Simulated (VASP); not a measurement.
**LaCoPO with LDA + U: from relaxation to properties**

Aim: relax LaCoPO with LDA + U, compute its properties on that cell and hold them against experiment. The steps: relaxing cell and atoms (LDA + U), second relaxation, density, ELF and potential (LDA + U), band structure (LDA + U), total and projected DOS (LDA + U) and field gradients at the nuclei (LDA + U). The start is a computed cell from the Materials Project.

Method: LDA, DFT+U (Co d 5 eV), spin-polarised from a ferromagnetic start; plane waves and PAW (La, Co, P, O), in VASP 6.6.1.

Experimental background.

For LaCoPO, 1111-type tetragonal (loose powder from solid-state reaction), “Common effect of chemical and external pressures on the magnetic properties of RECoPO (RE = La, Pr)” (2012, arxiv:1212.5087) gives, by X-ray powder diffraction, Rietveld: lattice constant c 8.365 Å at 300 K [room temperature; the bracketed digit seems to be a further digit (8.3650), not an …]; moment of Co (ordered moment per Co) 0.3 ± 0.02 μB at 5 K [estimated from powder magnetization curves in applied field; weakly itinerant …].

Most raw output is cut from this account.

**1. Starting point**

Before any relaxation, the start is as follows. It takes space group P4/nmm (No. 129, tetragonal). The conventional cell has a = 3.991 Å, b = 3.991 Å, c = 8.265 Å, α = 90.00°, β = 90.00°, γ = 90.00°. Nearest to La lie 4 O at 2.36 Å. Nearest to Co lie 4 P at 2.22 Å. P has 4 Co at 2.22 Å nearest. Nearest to O lie 4 La at 2.36 Å. Farther neighbours and most contacts between anions are not listed.

As a file:

```xyz
8
Lattice="3.9913 0.0000 0.0000 0.0000 3.9913 0.0000 0.0000 0.0000 8.2649" Properties=species:S:1:pos:R:3 pbc="T T T"
La    0.0000    1.9956    6.9993
La    1.9956    0.0000    1.2656
Co    1.9956    1.9956    4.1325
Co    0.0000    0.0000    4.1325
P     1.9956    0.0000    5.1108
P     0.0000    1.9956    3.1542
O     0.0000    0.0000    0.0000
O     1.9956    1.9956    0.0000
```

**2. Relaxing cell and atoms (LDA + U)**

Properties are meant for the cell that this level of theory prefers, so cell and atoms are relaxed first (ISIF = 3) until forces and stress are small; EDIFFG sets the threshold. LDA, the lowest rung, knows the local density alone. A Hubbard U penalises fractional filling of the localised shell, which semilocal functionals favour.

INCAR

```
SYSTEM = LaCoPO
PREC = Accurate
ENCUT = 520
EDIFF = 1E-06
NELM = 150
ISMEAR = 0
SIGMA = 0.05
LREAL = .FALSE.
ALGO = Normal
GGA = CA
NBANDS = 46
ISPIN = 2
MAGMOM = 0 0 2 2 0 0 0 0
LDAU = .TRUE.
LDAUTYPE = 2
LDAUL = -1 2 -1 -1
LDAUU = 0 5 0 0
LDAUJ = 0 0 0 0
LDAUPRINT = 1
LASPH = .TRUE.
LMAXMIX = 6
AMIX = 0.2
BMIX = 1E-04
AMIX_MAG = 0.8
BMIX_MAG = 1E-04
LORBIT = 11
LWAVE = .FALSE.
LCHARG = .FALSE.
KPAR = 4
IBRION = 2
NSW = 60
ISIF = 3
EDIFFG = -0.01
```

POSCAR

```
LaCoPO
1.0
    3.9912560000      0.0000000000      0.0000000000
    0.0000000000      3.9912560000      0.0000000000
    0.0000000000      0.0000000000      8.2649260000
La Co P O
2 2 2 2
Direct
    0.0000000000      0.5000000000      0.8468680000
    0.5000000000      0.0000000000      0.1531320000
    0.5000000000      0.5000000000      0.5000000000
    0.0000000000      0.0000000000      0.5000000000
    0.5000000000      0.0000000000      0.6183690000
    0.0000000000      0.5000000000      0.3816310000
    0.0000000000      0.0000000000      0.0000000000
    0.5000000000      0.5000000000      0.0000000000
```

KPOINTS

```
Automatic mesh
0
Gamma
6 6 3
0 0 0
```

The projector-augmented-wave data sets are La, Co, P and O (LDA family, release 64).

On the command line:

```sh
> mpirun -np 4 vasp_std
```

Wall time 9.2 min (4 MPI ranks of AMD EPYC 7R43, shared host); peak memory 1.4 GiB; 37 min of CPU time.

The magnetic state follows from one typed start and may not be the lowest. The k-mesh is coarse for a metal. The run keeps the 16 symmetry operations of its start, so it cannot find a distortion of lower symmetry.

Step by step:

| step | energy less that of the first step (eV) | largest force (eV/Å) | pressure (GPa) | volume (Å³) |
| --- | --- | --- | --- | --- |
| 1 | 0.0000 | 0.8431 | -9.04 | 131.66 |
| 2 | 0.1402 | 2.1027 | 14.05 | 114.74 |
| 3 | -0.2621 | 0.6234 | -0.31 | 123.68 |
| 4 | -0.2622 | 0.6480 | -0.12 | 123.52 |
| 5 | -0.2850 | 0.0994 | -0.01 | 122.69 |
| 6 | -0.2857 | 0.0436 | 0.06 | 122.51 |
| 7 | -0.2857 | 0.0404 | 0.06 | 122.53 |
| 8 | -0.2866 | 0.0140 | -0.14 | 122.62 |
| 9 | -0.2867 | 0.0277 | -0.40 | 122.71 |
| 10 | -0.2868 | 0.0177 | -0.30 | 122.67 |
| 11 | -0.2871 | 0.0263 | 0.13 | 122.33 |
| 12 | -0.2871 | 0.0148 | 0.00 | 122.42 |
| 13 | -0.2871 | 0.0122 | -0.01 | 122.42 |
| 14 | -0.2871 | 0.0041 | -0.01 | 122.41 |

| conventional cell, symmetrised | before | after | change |
| --- | --- | --- | --- |
| a (Å) | 3.991 | 3.908 | -2.1 % |
| b (Å) | 3.991 | 3.908 | -2.1 % |
| c (Å) | 8.265 | 8.013 | -3.0 % |
| volume (Å³/atom) | 16.46 | 15.30 | -7.0 % |

The atoms that moved most (Å, as changes of fractional coordinates times the final cell):

| atom | dx | dy | dz | length |
| --- | --- | --- | --- | --- |
| La2 | 0.000 | 0.000 | 0.025 | 0.025 |
| La1 | 0.000 | 0.000 | -0.025 | 0.025 |
| P6 | 0.000 | 0.000 | 0.021 | 0.021 |
| P5 | 0.000 | 0.000 | -0.021 | 0.021 |

The relaxed structure:

```xyz
8
Lattice="3.9085 0.0000 0.0000 0.0000 3.9085 0.0000 0.0000 0.0000 8.0130" Properties=species:S:1:pos:R:3 pbc="T T T"
La    0.0000    1.9542    6.7614
La    1.9542    0.0000    1.2516
Co    1.9542    1.9542    4.0065
Co    0.0000    0.0000    4.0065
P     1.9542    0.0000    4.9339
P     0.0000    1.9542    3.0791
O     0.0000    0.0000    0.0000
O     1.9542    1.9542    0.0000
```

Numbers from this step:

| Item | Value |
| --- | --- |
| electrons | 62 |
| bands | 46 |
| irreducible k-points | 20 |
| symmetry operations | 16 |
| free energy (TOTEN) | -59.3516 eV |
| energy at zero smearing | -59.3510 eV |
| Fermi energy | 8.787 eV |
| pressure | -0.009628 GPa |
| moment of the cell, from the last line of the log | 1.391 μB |
| metallic | yes |
| SCF cycles over all ionic steps | 138 |

Spin moment in the PAW sphere by atom:

| atom | spin moment in the PAW sphere (μB) |
| --- | --- |
| La1 | -0.003 |
| La2 | -0.003 |
| Co3 | 0.764 |
| Co4 | 0.764 |
| P5 | -0.012 |
| P6 | -0.012 |
| O7 | -0.001 |
| O8 | -0.001 |

It ends with a largest force of 0.004 eV/Å and a pressure of -0.01 GPa.

**3. Second relaxation**

A relaxation keeps the plane waves of the cell it began with, so it is repeated from the new cell, on a basis made for it.

INCAR is that of step 2.

POSCAR

```
LaCoPO
1.0
    3.9084862103      0.0000000000      0.0000000000
    0.0000000000      3.9084862103      0.0000000000
    0.0000000000      0.0000000000      8.0129748136
La Co P O
2 2 2 2
Direct
    0.0000000000      0.5000000000      0.8438019325
    0.5000000000      0.0000000000      0.1561980675
    0.5000000000      0.5000000000      0.5000000000
    0.0000000000      0.0000000000      0.5000000000
    0.5000000000      0.0000000000      0.6157386906
    0.0000000000      0.5000000000      0.3842613094
    0.0000000000      0.0000000000      0.0000000000
    0.5000000000      0.5000000000      0.0000000000
```

KPOINTS is that of step 2.

On the command line:

```sh
> mpirun -np 4 vasp_std
```

The job ended after 79 s (4 MPI ranks; peak memory 1.2 GiB; 5.2 min of CPU time).

Little changed from the start: no atom moved by 0.005 Å and no cell edge by 0.1 %.

This step gave:

- free energy (TOTEN): -59.3471 eV
- energy at zero smearing: -59.3465 eV
- pressure: -5.31e-4 GPa
- moment of the cell, from the last line of the log: 1.392 μB
- SCF cycles over all ionic steps: 21

It ends with a largest force of 0.007 eV/Å and a pressure of 0.00 GPa. The volume moved by under 0.01 %: the run met its threshold at the first step.

**4. Density, ELF and potential (LDA + U)**

The relaxed cell gets a fresh self-consistent run, on a basis set for its own volume, to fix the density and to check the remaining stress.

Edit INCAR of step 3 so:

```diff
@@ -27,7 +27,5 @@
 LWAVE = .FALSE.
-LCHARG = .FALSE.
-KPAR = 4
-IBRION = 2
-NSW = 60
-ISIF = 3
-EDIFFG = -0.01
+LCHARG = .TRUE.
+ISIF = 2
+LELF = .TRUE.
+LVHAR = .TRUE.
```

POSCAR is that of step 3.

KPOINTS is that of step 3.

On the command line:

```sh
> mpirun -np 4 vasp_std
```

The job ended after 94 s (4 MPI ranks; peak memory 0.68 GiB).

With spin, VASP writes an ELF for each channel.

This step gave:

```
SCF cycles : 21
bands      : 48
pressure   : 6.11e-5 GPa
```

Valence electrons inside each PAW sphere by angular momentum. Sphere charges, by row:

| atom | s (e) | p (e) | d (e) | f (e) | tot (e) |
| --- | --- | --- | --- | --- | --- |
| La1 | 2.04 | 5.675 | 0.736 | 0.272 | 8.724 |
| La2 | 2.04 | 5.675 | 0.736 | 0.272 | 8.724 |
| Co3 | 0.478 | 0.585 | 7.772 | 0 | 8.835 |
| Co4 | 0.478 | 0.585 | 7.772 | 0 | 8.835 |
| P5 | 1.037 | 1.479 | 0 | 0 | 2.516 |
| P6 | 1.037 | 1.479 | 0 | 0 | 2.516 |
| O7 | 1.564 | 3.471 | 0 | 0 | 5.035 |
| O8 | 1.564 | 3.471 | 0 | 0 | 5.035 |

Spin density in the ac plane at fractional y = 0.000, with atoms of La and Co and P and O within 0.2 Å of it.

Ten even steps from '0' (-0.11 × 1e-1 e/Å³) to '9' (9.82 × 1e-1 e/Å³), each cell a mean:
```
00000000000000
00000000000000
00000000000000
00000000000000
00000000000000
00000000000000
00000000000000
00000000000000
00000000000000
00000000000000
42000000000013
97200000000038
75100000000025
10000000000001
00000000000000
00000000000000
00000000000000
00000000000000
00000000000000
00000000000000
00000000000000
00000000000000
00000000000000
00000000000000
```
Columns run along a (3.9 Å), rows up along c (8.0 Å). Atoms in or near the plane, at fractional coordinates: La at (0.50, 0.16), Co at (0.00, 0.50), P at (0.50, 0.62), O at (0.00, 0.00).

Valence density in the ac plane at fractional y = 0.000, with atoms of La and Co and P and O within 0.2 Å of it. It is the smooth field of the valence electrons, not physical close to the nuclei.

Ten steps, logarithmic in the rise over the least value, from '_' (-0.1 e/Å³) to '@' (8.7 e/Å³), each cell a mean:
```
@@%%**==--::::::::::--==##%%
##**==--::::......::::--++**
====--::::..........::::--==
::::::::::::::::::::::::::::
::::::::::::::::::::::::::::
::::::::::----------::::::::
::::::----==========--::::::
::::----==============--::::
------======--__--======----
**++====++==--__--++====++++
%%%%**++==++==========++##%%
@@@@##++==============++%%@@
@@%%**==--------------++##@@
##**++----::::::::::--==++##
====--::::::::::::::::----==
--::::::::::::::::::::::::::
::::::::::--====----::::::::
::::::--==++++**++++==::::::
::::::==++**********++--::::
::::--==****++==++**++==::::
------==****++==****++==----
++++====++**********++====++
%%##++====++++**++++====**##
@@%%**==------==------++##@@
```
Columns run along a (3.9 Å), rows up along c (8.0 Å). Atoms in or near the plane, at fractional coordinates: La at (0.50, 0.16), Co at (0.00, 0.50), P at (0.50, 0.62), O at (0.00, 0.00).

ELF of up spins in the ac plane at fractional y = 0.000, with atoms of La and Co and P and O within 0.2 Å of it. It is the smooth field of the valence electrons, not physical close to the nuclei.

Ten even steps from '_' (0.00) to '@' (0.89), each cell a mean:
```
**%%@@##::________..==%%@@##
%%%%%%++::________..--**%%@@
##**++--..__________..--++**
::::..____....::....____..::
______..::++**##**==::..____
____..--**%%@@@@@@%%++--..__
..::--**%%@@@@@@@@@@%%++--..
::--==##%%%%%%##%%@@%%**==::
::::==##%%##==--++%%%%**--::
..::--**%%##--::==%%##++::::
____::==####**++**%%**--..__
______::++####**##**==::____
______::--==++++++==::..____
__......::::::::::::::......
::::::::....____......::::::
::::::............__....::::
::......::==++++++--........
____..--**@@@@@@@@%%++::____
____..**@@@@%%##%%@@%%==____
..__::**@@%%**==##@@@@++..__
++--::++@@@@**++##@@%%==::--
%%##==--##@@@@@@@@@@++--++%%
%%%%##----##@@@@@@**--++%%%%
==##%%**::::==++==::--##%%**
```
Columns run along a (3.9 Å), rows up along c (8.0 Å). Atoms in or near the plane, at fractional coordinates: La at (0.50, 0.16), Co at (0.00, 0.50), P at (0.50, 0.62), O at (0.00, 0.00).

In this run the pressure is 0.00 GPa, small enough to go on.

**5. Band structure (LDA + U)**

The mesh alone shows little of the dispersion and can miss band extrema, so KPOINTS_OPT adds a path through the symmetry points after the self-consistent cycle.

Edit INCAR of step 4 so:

```diff
@@ -10,5 +10,5 @@
 GGA = CA
-NBANDS = 46
+NBANDS = 56
 ISPIN = 2
-MAGMOM = 0 0 2 2 0 0 0 0
+MAGMOM = -0.003 -0.003 0.764 0.764 -0.012 -0.012 -0.001 -0.001
 LDAU = .TRUE.
@@ -27,5 +27,3 @@
 LWAVE = .FALSE.
-LCHARG = .TRUE.
-ISIF = 2
-LELF = .TRUE.
-LVHAR = .TRUE.
+LCHARG = .FALSE.
+KPAR = 4
```

POSCAR is that of step 4.

KPOINTS is that of step 4.

KPOINTS_OPT

```
Line mode
12
Line-mode
Reciprocal
  0.00000000   0.00000000   0.00000000 GAMMA
  0.00000000   0.50000000   0.00000000 X

  0.00000000   0.50000000   0.00000000 X
  0.50000000   0.50000000   0.00000000 M

  0.50000000   0.50000000   0.00000000 M
  0.00000000   0.00000000   0.00000000 GAMMA

  0.00000000   0.00000000   0.00000000 GAMMA
  0.00000000   0.00000000   0.50000000 Z

  0.00000000   0.00000000   0.50000000 Z
  0.00000000   0.50000000   0.50000000 R

  0.00000000   0.50000000   0.50000000 R
  0.50000000   0.50000000   0.50000000 A

  0.50000000   0.50000000   0.50000000 A
  0.00000000   0.00000000   0.50000000 Z

  0.00000000   0.50000000   0.00000000 X
  0.00000000   0.50000000   0.50000000 R

  0.50000000   0.50000000   0.00000000 M
  0.50000000   0.50000000   0.50000000 A
```

On the command line:

```sh
> mpirun -np 4 vasp_std
```

The job ended after 6.5 min (4 MPI ranks; peak memory 1.9 GiB).

Spin-orbit coupling is off here; with elements this heavy it splits and shifts levels by tenths of an eV or more.

Numbers from this step:

| Property | Result |
| --- | --- |
| bands | 56 |
| pressure | -3.72e-4 GPa |
| moment of the cell, from the last line of the log | 1.391 μB |

Spin up. The electronic bands at the labelled points (eV, zero at the Fermi level; # counts the bands kept):

| point | #16 | #17 | #18 | #19 | #20 | #21 | #22 | #23 |
| --- | --- | --- | --- | --- | --- | --- | --- | --- |
| Γ | -2.20 | -1.28 | -1.28 | -0.74 | 1.78 | 2.01 | 2.34 | 2.43 |
| 0.45 of the way | -2.28 | -1.94 | -0.74 | -0.72 | 0.99 | 1.81 | 1.85 | 2.28 |
| X | -2.61 | -1.57 | -1.57 | 0.55 | 0.55 | 1.02 | 1.02 | 2.66 |
| 0.45 of the way | -2.47 | -1.78 | -1.78 | -0.69 | -0.69 | 0.32 | 0.32 | 3.02 |
| M | -2.13 | -1.64 | -1.64 | -1.63 | -1.63 | -1.13 | -1.13 | 3.04 |
| 0.45 of the way | -2.27 | -2.21 | -1.50 | -1.04 | 0.05 | 0.21 | 0.76 | 3.03 |
| Γ | -2.20 | -1.28 | -1.28 | -0.74 | 1.78 | 2.01 | 2.34 | 2.43 |
| 0.55 of the way | -2.14 | -1.28 | -1.28 | -0.57 | 1.75 | 1.76 | 2.29 | 2.33 |
| Z | -2.10 | -1.27 | -1.27 | -0.43 | 1.56 | 1.72 | 2.26 | 2.27 |
| 0.45 of the way | -2.26 | -1.93 | -0.72 | -0.68 | 1.06 | 1.75 | 1.98 | 2.39 |
| R | -2.58 | -1.59 | -1.59 | 0.67 | 0.67 | 1.15 | 1.15 | 2.74 |
| 0.55 of the way | -2.44 | -1.67 | -1.67 | -0.99 | -0.99 | -0.16 | -0.16 | 3.09 |
| A | -2.13 | -1.64 | -1.64 | -1.63 | -1.63 | -1.20 | -1.20 | 3.09 |
| 0.45 of the way | -2.20 | -2.18 | -1.49 | -1.05 | 0.08 | 0.26 | 0.72 | 2.95 |
| Z | -2.10 | -1.27 | -1.27 | -0.43 | 1.56 | 1.72 | 2.26 | 2.27 |
| jump to X | -2.61 | -1.57 | -1.57 | 0.55 | 0.55 | 1.02 | 1.02 | 2.66 |
| 0.55 of the way | -2.59 | -1.58 | -1.58 | 0.61 | 0.61 | 1.10 | 1.10 | 2.70 |
| R | -2.58 | -1.59 | -1.59 | 0.67 | 0.67 | 1.15 | 1.15 | 2.74 |
| jump to M | -2.13 | -1.64 | -1.64 | -1.63 | -1.63 | -1.13 | -1.13 | 3.04 |
| 0.45 of the way | -2.13 | -1.64 | -1.64 | -1.63 | -1.63 | -1.16 | -1.16 | 3.06 |
| A | -2.13 | -1.64 | -1.64 | -1.63 | -1.63 | -1.20 | -1.20 | 3.09 |

Of the projections kept (La, Co, P, O), the largest for each band there; the rest of the weight can lie on other orbitals:

| point | #16 | #17 | #18 | #19 | #20 | #21 | #22 | #23 |
| --- | --- | --- | --- | --- | --- | --- | --- | --- |
| Γ | Co 0.98 | Co 0.87 | Co 0.87 | Co 0.77 | La 0.59 | La 0.57 | La 0.87 | Co 0.53 |
| X | Co 0.73 | Co 0.84 | Co 0.84 | Co 0.64 | Co 0.64 | Co 0.54 | Co 0.54 | La 0.79 |
| M | Co 1.00 | Co 0.53 | Co 0.53 | Co 0.94 | Co 0.94 | Co 0.58 | Co 0.58 | La 0.98 |
| Γ | Co 0.98 | Co 0.87 | Co 0.87 | Co 0.77 | La 0.59 | La 0.57 | La 0.87 | Co 0.53 |
| Z | Co 0.96 | Co 0.84 | Co 0.84 | Co 0.63 | La 0.60 | La 0.87 | La 0.63 | Co 0.48 |
| R | Co 0.73 | Co 0.82 | Co 0.82 | Co 0.63 | Co 0.63 | Co 0.53 | Co 0.53 | La 0.83 |

Spin down. The electronic bands at the labelled points (eV, zero at the Fermi level; # counts the bands kept):

| point | #15 | #16 | #17 | #18 | #19 | #20 | #21 | #22 |
| --- | --- | --- | --- | --- | --- | --- | --- | --- |
| Γ | -1.49 | -0.81 | -0.81 | -0.24 | 1.83 | 1.96 | 2.00 | 2.35 |
| 0.45 of the way | -1.53 | -1.31 | -0.95 | -0.25 | 1.24 | 1.88 | 1.91 | 2.35 |
| X | -1.31 | -1.31 | -1.05 | -1.05 | 1.28 | 1.28 | 1.89 | 1.89 |
| 0.45 of the way | -1.73 | -1.73 | -1.19 | -1.19 | 0.48 | 0.48 | 1.58 | 1.58 |
| M | -1.49 | -1.49 | -1.38 | -1.38 | -0.92 | -0.92 | 1.56 | 1.56 |
| 0.45 of the way | -1.77 | -1.62 | -1.45 | -0.55 | 0.46 | 0.90 | 1.43 | 1.69 |
| Γ | -1.49 | -0.81 | -0.81 | -0.24 | 1.83 | 1.96 | 2.00 | 2.35 |
| 0.55 of the way | -1.41 | -0.82 | -0.82 | -0.13 | 1.77 | 1.82 | 1.83 | 2.38 |
| Z | -1.36 | -0.82 | -0.82 | -0.03 | 1.58 | 1.73 | 1.83 | 2.40 |
| 0.45 of the way | -1.51 | -1.29 | -0.95 | -0.29 | 1.28 | 1.92 | 2.06 | 2.22 |
| R | -1.28 | -1.28 | -1.09 | -1.09 | 1.43 | 1.43 | 1.94 | 1.94 |
| 0.55 of the way | -1.76 | -1.76 | -1.15 | -1.15 | 0.03 | 0.03 | 1.55 | 1.55 |
| A | -1.49 | -1.49 | -1.47 | -1.47 | -0.98 | -0.98 | 1.56 | 1.56 |
| 0.45 of the way | -1.68 | -1.64 | -1.45 | -0.57 | 0.50 | 0.85 | 1.51 | 1.68 |
| Z | -1.36 | -0.82 | -0.82 | -0.03 | 1.58 | 1.73 | 1.83 | 2.40 |
| jump to X | -1.31 | -1.31 | -1.05 | -1.05 | 1.28 | 1.28 | 1.89 | 1.89 |
| 0.55 of the way | -1.30 | -1.30 | -1.07 | -1.07 | 1.36 | 1.36 | 1.92 | 1.92 |
| R | -1.28 | -1.28 | -1.09 | -1.09 | 1.43 | 1.43 | 1.94 | 1.94 |
| jump to M | -1.49 | -1.49 | -1.38 | -1.38 | -0.92 | -0.92 | 1.56 | 1.56 |
| 0.45 of the way | -1.49 | -1.49 | -1.42 | -1.42 | -0.95 | -0.95 | 1.56 | 1.56 |
| A | -1.49 | -1.49 | -1.47 | -1.47 | -0.98 | -0.98 | 1.56 | 1.56 |

Of the projections kept (La, Co, P, O), the largest for each band there; the rest of the weight can lie on other orbitals:

| point | #15 | #16 | #17 | #18 | #19 | #20 | #21 | #22 |
| --- | --- | --- | --- | --- | --- | --- | --- | --- |
| Γ | Co 0.96 | Co 0.91 | Co 0.91 | Co 0.81 | Co 1.00 | La 0.56 | La 0.57 | La 0.87 |
| X | Co 0.95 | Co 0.95 | Co 0.88 | Co 0.88 | Co 0.55 | Co 0.55 | Co 0.67 | Co 0.67 |
| M | Co 1.00 | Co 1.00 | Co 0.60 | Co 0.60 | Co 0.67 | Co 0.67 | Co 0.95 | Co 0.95 |
| Γ | Co 0.96 | Co 0.91 | Co 0.91 | Co 0.81 | Co 1.00 | La 0.56 | La 0.57 | La 0.87 |
| Z | Co 0.95 | Co 0.90 | Co 0.90 | Co 0.69 | La 0.66 | La 0.87 | Co 1.00 | La 0.63 |
| R | Co 0.94 | Co 0.94 | Co 0.87 | Co 0.87 | Co 0.54 | Co 0.54 | Co 0.65 | Co 0.65 |

There is no gap at this level.

(Part 1 of 2 ends here.)

[Lines on the potential files, build, host, timing and source positions are cut from VASP's logs without a mark.]

[Logs are printed without paths, hosts, clocks, repeated set-up lines and the standing remarks that a program may print on its own settings, such as how far it seeks lower states.]

[Hosts, paths, dates, database ids (printed as entryN), source tags and the programs' standing remarks are cut or masked in the printed files.]

[A measured line is paired with the nearest computed mode of its activity, which favours agreement.]

[In band tables of VASP the shares of atoms and orbitals are scaled to a sum of 1 inside the atoms' spheres.]
